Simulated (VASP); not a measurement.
# Y2C (R-3m) in VASP: relaxation of cell and atoms with PBEsol

Aim: the relaxation of cell and atoms of Y2C with PBEsol.

Program: VASP 6.6.1. These are calculated values, not measurements. Logs are shortened: lines on timing, memory, paths and dates and some standing lists are left out, and cuts for length are marked.

### 1 The cell of the first run

It takes space group R-3m (No. 166, trigonal). Conventional cell: a = 3.625 Å, b = 3.625 Å, c = 17.964 Å, α = 90.00°, β = 90.00°, γ = 120.00°. Y (site symmetry 3m) has 3 C at 2.49 Å and 9 Y at 3.42 to 3.62 Å within 3.7 Å. Within 3.3 Å of C (site symmetry -3m) lie 6 Y at 2.49 Å.

### 2 Relaxation of cell and atoms, PBEsol

The input, INCAR:

```
SYSTEM = Y2C
PREC     = Accurate       ! precision mode
ENCUT    = 600            ! plane-wave cutoff, eV
EDIFF    = 1E-6           ! SCF threshold, eV
ISMEAR   = 0              ! smearing method
SIGMA    = 0.1            ! smearing width, eV
LREAL    = .FALSE.        ! projectors in reciprocal space
LASPH    = .TRUE.         ! aspherical terms in the spheres
NELM     = 60             ! most SCF steps
ALGO     = Normal         ! electronic algorithm
ISIF     = 3              ! what is computed and relaxed
LWAVE    = .FALSE.        ! write WAVECAR
LCHARG   = .FALSE.        ! write CHGCAR
GGA      = PS             ! functional
IBRION   = 2              ! ionic algorithm
NSW      = 100            ! ionic steps
EDIFFG   = -0.005         ! ionic threshold
```

The input, KPOINTS:

```
regular mesh
0
G
  12 12 12
  0 0 0
```

The input, POSCAR:

```
Y2C
1.0
    1.8124192369      1.0464007343      5.9880000000
   -1.8124192369      1.0464007343      5.9880000000
    0.0000000000     -2.0928014686      5.9880000000
Y C
2 1
Direct
    0.2579300000      0.2579300000      0.2579300000
    0.7420700000      0.7420700000      0.7420700000
    0.0000000000      0.0000000000      0.0000000000
```

Potentials or basis: VASP PAW PBE potentials, release 64 (Y_sv, C).

On the command line:

```bash
$ cat potpaw_PBE.64/Y_sv/POTCAR potpaw_PBE.64/C/POTCAR > POTCAR
$ mpirun -np 1 vasp_std > vasp.out
```

OUTCAR:

```text
SYSTEM = Y2C
   PREC = Accurate
   ENCUT = 600
   EDIFF = 1E-6
   ISMEAR = 0
   LREAL = .FALSE.
   LASPH = .TRUE.
   NELM = 60
   ISIF = 3
   GGA = PS
   IBRION = 2
   NSW = 100
   EDIFFG = -0.005

 ion  position               nearest neighbor table
   1  0.258  0.258  0.258-   3 2.49   3 2.49   3 2.49   2 3.42   2 3.42   2 3.42   2 3.89   2 3.89
                             2 3.89
   2  0.742  0.742  0.742-   3 2.49   3 2.49   3 2.49   1 3.42   1 3.42   1 3.42   1 3.89   1 3.89
                             1 3.89
   3  0.000  0.000  0.000-   2 2.49   1 2.49   2 2.49   2 2.49   1 2.49   1 2.49

  LATTYP: Found a trigonal (rhomboedric) cell.
 ALAT       =     6.3431823233
 COS(alpha) =     0.8367200222

  Lattice vectors:

 A1 = (   1.8124192369,   1.0464007343,   5.9880000000)
 A2 = (  -1.8124192369,   1.0464007343,   5.9880000000)
 A3 = (   0.0000000000,  -2.0928014686,   5.9880000000)

Analysis of symmetry for initial positions (statically):
=====================================================================
 Subroutine PRICEL returns:
 Original cell was already a primitive cell.

 Routine SETGRP: Setting up the symmetry group for a
 trigonal (rhombohedral) supercell.

 Subroutine GETGRP returns: Found 12 space group operations
 (whereof 12 operations were pure point group operations)
 out of a pool of 12 trial point group operations.

The static configuration has the point symmetry D_3d.

Analysis of symmetry for dynamics (positions and initial velocities):
=====================================================================
 Subroutine PRICEL returns:
 Original cell was already a primitive cell.

 Routine SETGRP: Setting up the symmetry group for a
 trigonal (rhombohedral) supercell.

 Subroutine GETGRP returns: Found 12 space group operations
 (whereof 12 operations were pure point group operations)
 out of a pool of 12 trial point group operations.

The dynamic configuration has the point symmetry D_3d.

 Subroutine INISYM returns: Found 12 space group operations
 (whereof 12 operations are pure point group operations),
 and found     1 'primitive' translations

----------------------------------------------------------------------------------------

                                     Primitive cell

  volume of cell :      68.1381

  direct lattice vectors                    reciprocal lattice vectors
     1.812419237  1.046400734  5.988000000     0.275874362  0.159276137  0.055666889
    -1.812419237  1.046400734  5.988000000    -0.275874362  0.159276137  0.055666889
     0.000000000 -2.092801469  5.988000000     0.000000000 -0.318552274  0.055666889

  length of vectors
     6.343182323  6.343182323  6.343182323     0.323379582  0.323379582  0.323379582

  position of ions in fractional coordinates (direct lattice)
     0.257930000  0.257930000  0.257930000
     0.742070000  0.742070000  0.742070000
     0.000000000  0.000000000  0.000000000

  ion indices of the primitive-cell ions
   primitive index   ion index
                 1           1
                 2           2
                 3           3

----------------------------------------------------------------------------------------

 KPOINTS: regular mesh

Automatic generation of k-mesh.
 Grid dimensions read from file:
 generate k-points for:   12   12   12

 Generating k-lattice:

  Cartesian coordinates                     Fractional coordinates (reciprocal lattice)
     0.022989530  0.013273011  0.004638907     0.083333333  0.000000000  0.000000000
    -0.022989530  0.013273011  0.004638907     0.000000000  0.083333333  0.000000000
     0.000000000 -0.026546023  0.004638907     0.000000000  0.000000000  0.083333333

  Length of vectors
     0.026948298  0.026948298  0.026948298

  Shift w.r.t. Gamma in fractional coordinates (k-lattice)
     0.000000000  0.000000000  0.000000000

 Subroutine IBZKPT returns following result:
 ===========================================

 Found    189 irreducible k-points:

 Following reciprocal coordinates:
            Coordinates               Weight
  0.000000  0.000000  0.000000      1.000000
  0.083333 -0.000000  0.000000      6.000000
  0.166667 -0.000000  0.000000      6.000000
  0.250000 -0.000000 -0.000000      6.000000
  0.333333 -0.000000 -0.000000      6.000000
  0.416667  0.000000 -0.000000      6.000000
[... 16 lines left out ...]
  0.500000  0.166667  0.000000     12.000000
 -0.416667  0.166667  0.000000     12.000000
 [... further k-points ...]
   k-points           NKPTS =    189   k-points in BZ     NKDIM =    189   number of bands    NBANDS=     17
   number of dos      NEDOS =    301   number of ions     NIONS =      3
   total plane-waves  NPLWV = 157464
   dimension x,y,z NGX =    54 NGY =   54 NGZ =   54
   dimension x,y,z NGXF=   108 NGYF=  108 NGZF=  108
   ions per type =               2   1
   NGX,Y,Z   is equivalent  to a cutoff of  14.15, 14.15, 14.15 a.u.
   NGXF,Y,Z  is equivalent  to a cutoff of  28.31, 28.31, 28.31 a.u.
 SYSTEM =  Y2C
   PREC   = accura    normal or accurate (medium, high low for compatibility)
   ISTART =      0    job   : 0-new  1-cont  2-samecut
   ICHARG =      2    charge: 1-file 2-atom 10-const
   ISPIN  =      1    spin polarized calculation?
   LNONCOLLINEAR =      F non collinear calculations
   LSORBIT =      F    spin-orbit coupling
   LASPH  =      T    aspherical Exc in radial PAW
   ENCUT  =  600.0 eV  44.10 Ry    6.64 a.u.  12.67 12.67 12.67*2*pi/ulx,y,z
   NELM   =     60;   NELMIN=  2; NELMDL= -5     # of ELM steps
   EDIFF  = 0.1E-05   stopping-criterion for ELM
   LREAL  =      F    real-space projection
   EDIFFG = -.5E-02   stopping-criterion for IOM
   NSW    =    100    number of steps for IOM
   IBRION =      2    ionic relax: 0-MD 1-quasi-New 2-CG
   NFREE  =      1    steps in history (QN), initial steepest desc. (CG)
   ISIF   =      3    stress and relaxation
   ISYM   =      2    0-nonsym 1-usesym 2-fastsym
   POTIM  = 0.5000    time-step for ionic-motion
   TEBEG  =    0.0;   TEEND  =   0.0 temperature during run
   PSTRESS=    0.0 pullay stress
   NELECT =      26.0000    total number of electrons
   NUPDOWN=      -1.0000    fix difference up-down
   EMIN   =  10.00;   EMAX   =-10.00  energy-range for DOS
   EFERMI =   0.00;   METHOD = LEGACY
   ISMEAR =     0;   SIGMA  =   0.10  broadening in eV -4-tet -1-fermi 0-gaus
   EFERMI_NEDOS =   21; number of points for ismear=-14 and -15
   IALGO  =     38    algorithm
   IMIX   =      4    mixing-type and parameters
     AMIX     =   0.40;   BMIX     =  1.00
     AMIX_MAG =   1.60;   BMIX_MAG =  1.00
  volume/ion in A,a.u.               =      22.71       153.27
  Fermi-wavevector in a.u.,A,eV,Ry     =   1.187415  2.243890 19.183609  1.409955
  Thomas-Fermi vector in A             =   2.323567
   LORBIT       =      0    0 simple, 1 ext, 2 COOP (PROOUT), +10 PAW based schemes
   GGA     = PS    functional components
   LHFCALC =     F    Hartree Fock is set to
   AEXX    =    0.0000 exact exchange contribution
   IVDW    =     0    specifies the selected vdW correction
   LEPSILON=     F    determine dielectric tensor
   LRPA    =     F    only Hartree local field effects (RPA)
 conjugate gradient relaxation of ions
 non-spin polarized calculation
 Gauss-broadening in eV      SIGMA  =   0.10
  energy-cutoff  :      600.00
  volume of cell :       68.14
 maximum number of plane-waves:      2304
 NGX is ok and might be reduce to    54
   NGX = 25   NGY = 25   NGZ = 25

--------------------------------------- Ionic step        1  -------------------------------------------

 number of electron      26.0000000 magnetization

 Free energy of the ion-electron system (eV)
  ---------------------------------------------------
  ext. energy  EPLUGINS =         0.00000000
  ---------------------------------------------------
  free energy    TOTEN  =       -24.23760749 eV

  energy without entropy =      -24.22072395  energy(sigma->0) =      -24.22916572

 E-fermi :   3.1821     XC(G=0):  -9.9895

 val. band max:        3.1818125033   @ k =  -0.1667   0.4167   0.1667
 cond. band min:       3.1936189978   @ k =  -0.4167  -0.4167   0.2500
 fundamental gap:      0.0118064945
 Fermi energy:         3.1820561183

 k-point     1 :       0.0000    0.0000    0.0000
  band No.  band energies     occupation
      1     -38.7271      2.00000
      2     -38.6535      2.00000
      3     -19.1075      2.00000
      4     -18.5782      2.00000
      5     -18.5782      2.00000
      6     -18.5041      2.00000
[... 457 lines left out ...]
      4     -18.9636      2.00000
      5     -18.8045      2.00000
      6     -18.7416      2.00000
[... 9 lines left out ...]
     16       5.3196      0.00000
     17       7.5000      0.00000

 [... further k-points ...]
[... 5 lines left out ...]
  --------------------------------------------------------------------------------------
  -------------------------------------------------------------------------------------
  Total       -1.5397936     -1.5397936     -0.6701067      0.0000000      0.0000000      0.0000000
  in kB      -36.2062346    -36.2062346    -15.7566842      0.0000000      0.0000000      0.0000000
  external PRESSURE =     -29.3897178 kB  Pullay stress =       0.0000000 kB
[... 92 lines left out ...]
  FREE ENERGIE OF THE ION-ELECTRON SYSTEM (eV)
  ---------------------------------------------------
  free  energy   TOTEN  =       -24.2705176361 eV

  energy  without entropy=      -24.2530865501  energy(sigma->0) =      -24.26180209

[... ionic steps 4 to 7 ...]

--------------------------------------- Ionic step        8  -------------------------------------------

 number of electron      26.0000000 magnetization

------------------------ aborting loop because EDIFF is reached ----------------------------------------
[... 69 lines left out ...]
--------------------------------------- Ionic step       10  -------------------------------------------

 number of electron      26.0000000 magnetization

 Free energy of the ion-electron system (eV)
  ---------------------------------------------------
  ext. energy  EPLUGINS =         0.00000000
  ---------------------------------------------------
  free energy    TOTEN  =       -24.28126155 eV

  energy without entropy =      -24.26394758  energy(sigma->0) =      -24.27260456

 E-fermi :   3.3360     XC(G=0): -10.0384

 val. band max:        3.3353938719   @ k =  -0.4167   0.1667   0.0833
 cond. band min:       3.3380281254   @ k =  -0.3333   0.3333   0.2500
 fundamental gap:      0.0026342535
 Fermi energy:         3.3359784300

 k-point     1 :       0.0000    0.0000    0.0000
  band No.  band energies     occupation
      1     -38.5105      2.00000
      2     -38.4268      2.00000
      3     -18.9411      2.00000
      4     -18.3404      2.00000
      5     -18.3404      2.00000
      6     -18.2636      2.00000
[... 457 lines left out ...]
      4     -18.8084      2.00000
      5     -18.6124      2.00000
      6     -18.5299      2.00000
[... 9 lines left out ...]
     16       5.5393      0.00000
     17       7.5646      0.00000

 [... further k-points ...]
[... 5 lines left out ...]
  --------------------------------------------------------------------------------------
  -------------------------------------------------------------------------------------
  Total        0.0021778      0.0021778      0.0050756      0.0000000      0.0000000      0.0000000
  in kB        0.0522302      0.0522302      0.1217262      0.0000000      0.0000000      0.0000000
  external PRESSURE =       0.0753955 kB  Pullay stress =       0.0000000 kB
[... 18 lines left out ...]
  FREE ENERGIE OF THE ION-ELECTRON SYSTEM (eV)
  ---------------------------------------------------
  free  energy   TOTEN  =       -24.2812615460 eV

  energy  without entropy=      -24.2639475764  energy(sigma->0) =      -24.27260456

 reached required accuracy - stopping structural energy minimisation
```

It took 79 min on 1 thread of Intel Xeon Platinum 8259CL at 2.50GHz (Skylake/Cascade Lake), shared host; peak memory 0.67 GiB.

What came out:

| Item | Value |
| --- | --- |
| Free energy | -24.2813 eV |
| Relaxed volume | 22.27 Å³/atom |
| Relaxed cell | a = 6.422 Å, b = 6.422 Å, c = 6.422 Å, α = 32.19°, β = 32.19°, γ = 32.19° |
| Space group after relaxing (to 0.1 Å) | R-3m (No. 166) |
| Energy gained by relaxing | 14.6 meV/atom |
| Ionic steps | 10 |
| Pressure after relaxing | 0.0 GPa |
| Band gap on the k mesh | zero (bands 13 and 14 overlap by 0.41 eV) |

Step by step:
| step | energy change (eV) | largest force (eV/Å) | pressure (GPa) | volume (Å³) |
| --- | --- | --- | --- | --- |
| 1 | 0.0000 | 0.5390 | -2.94 | 68.14 |
| 2 | -0.0150 | 0.2902 | 3.29 | 64.11 |
| 3 | -0.0329 | 0.0808 | 0.48 | 65.78 |
| 4 | -0.0398 | 0.1219 | 0.33 | 66.01 |
| 5 | -0.0411 | 0.1541 | 0.22 | 66.18 |
| 6 | -0.0434 | 0.0454 | 0.11 | 66.57 |
| 7 | -0.0436 | 0.0096 | 0.05 | 66.78 |
| 8 | -0.0436 | 0.0065 | 0.05 | 66.77 |
| 9 | -0.0436 | 0.0096 | -0.07 | 66.86 |
| 10 | -0.0437 | 0.0003 | 0.01 | 66.81 |

Final structure:
```yaml
crystal:
  lattice:
    - [1.78042, 1.02793, 6.08385]
    - [-1.78042, 1.02793, 6.08385]
    - [0.00000, -2.05586, 6.08385]
  atoms:
    - { symbol: Y, position: [0.26011, 0.26011, 0.26011] }
    - { symbol: Y, position: [0.73989, 0.73989, 0.73989] }
    - { symbol: C, position: [0.00000, 0.00000, 0.00000] }
```

Caveat: the PAW data sets were made with another functional, which shifts forces and pressure a little.
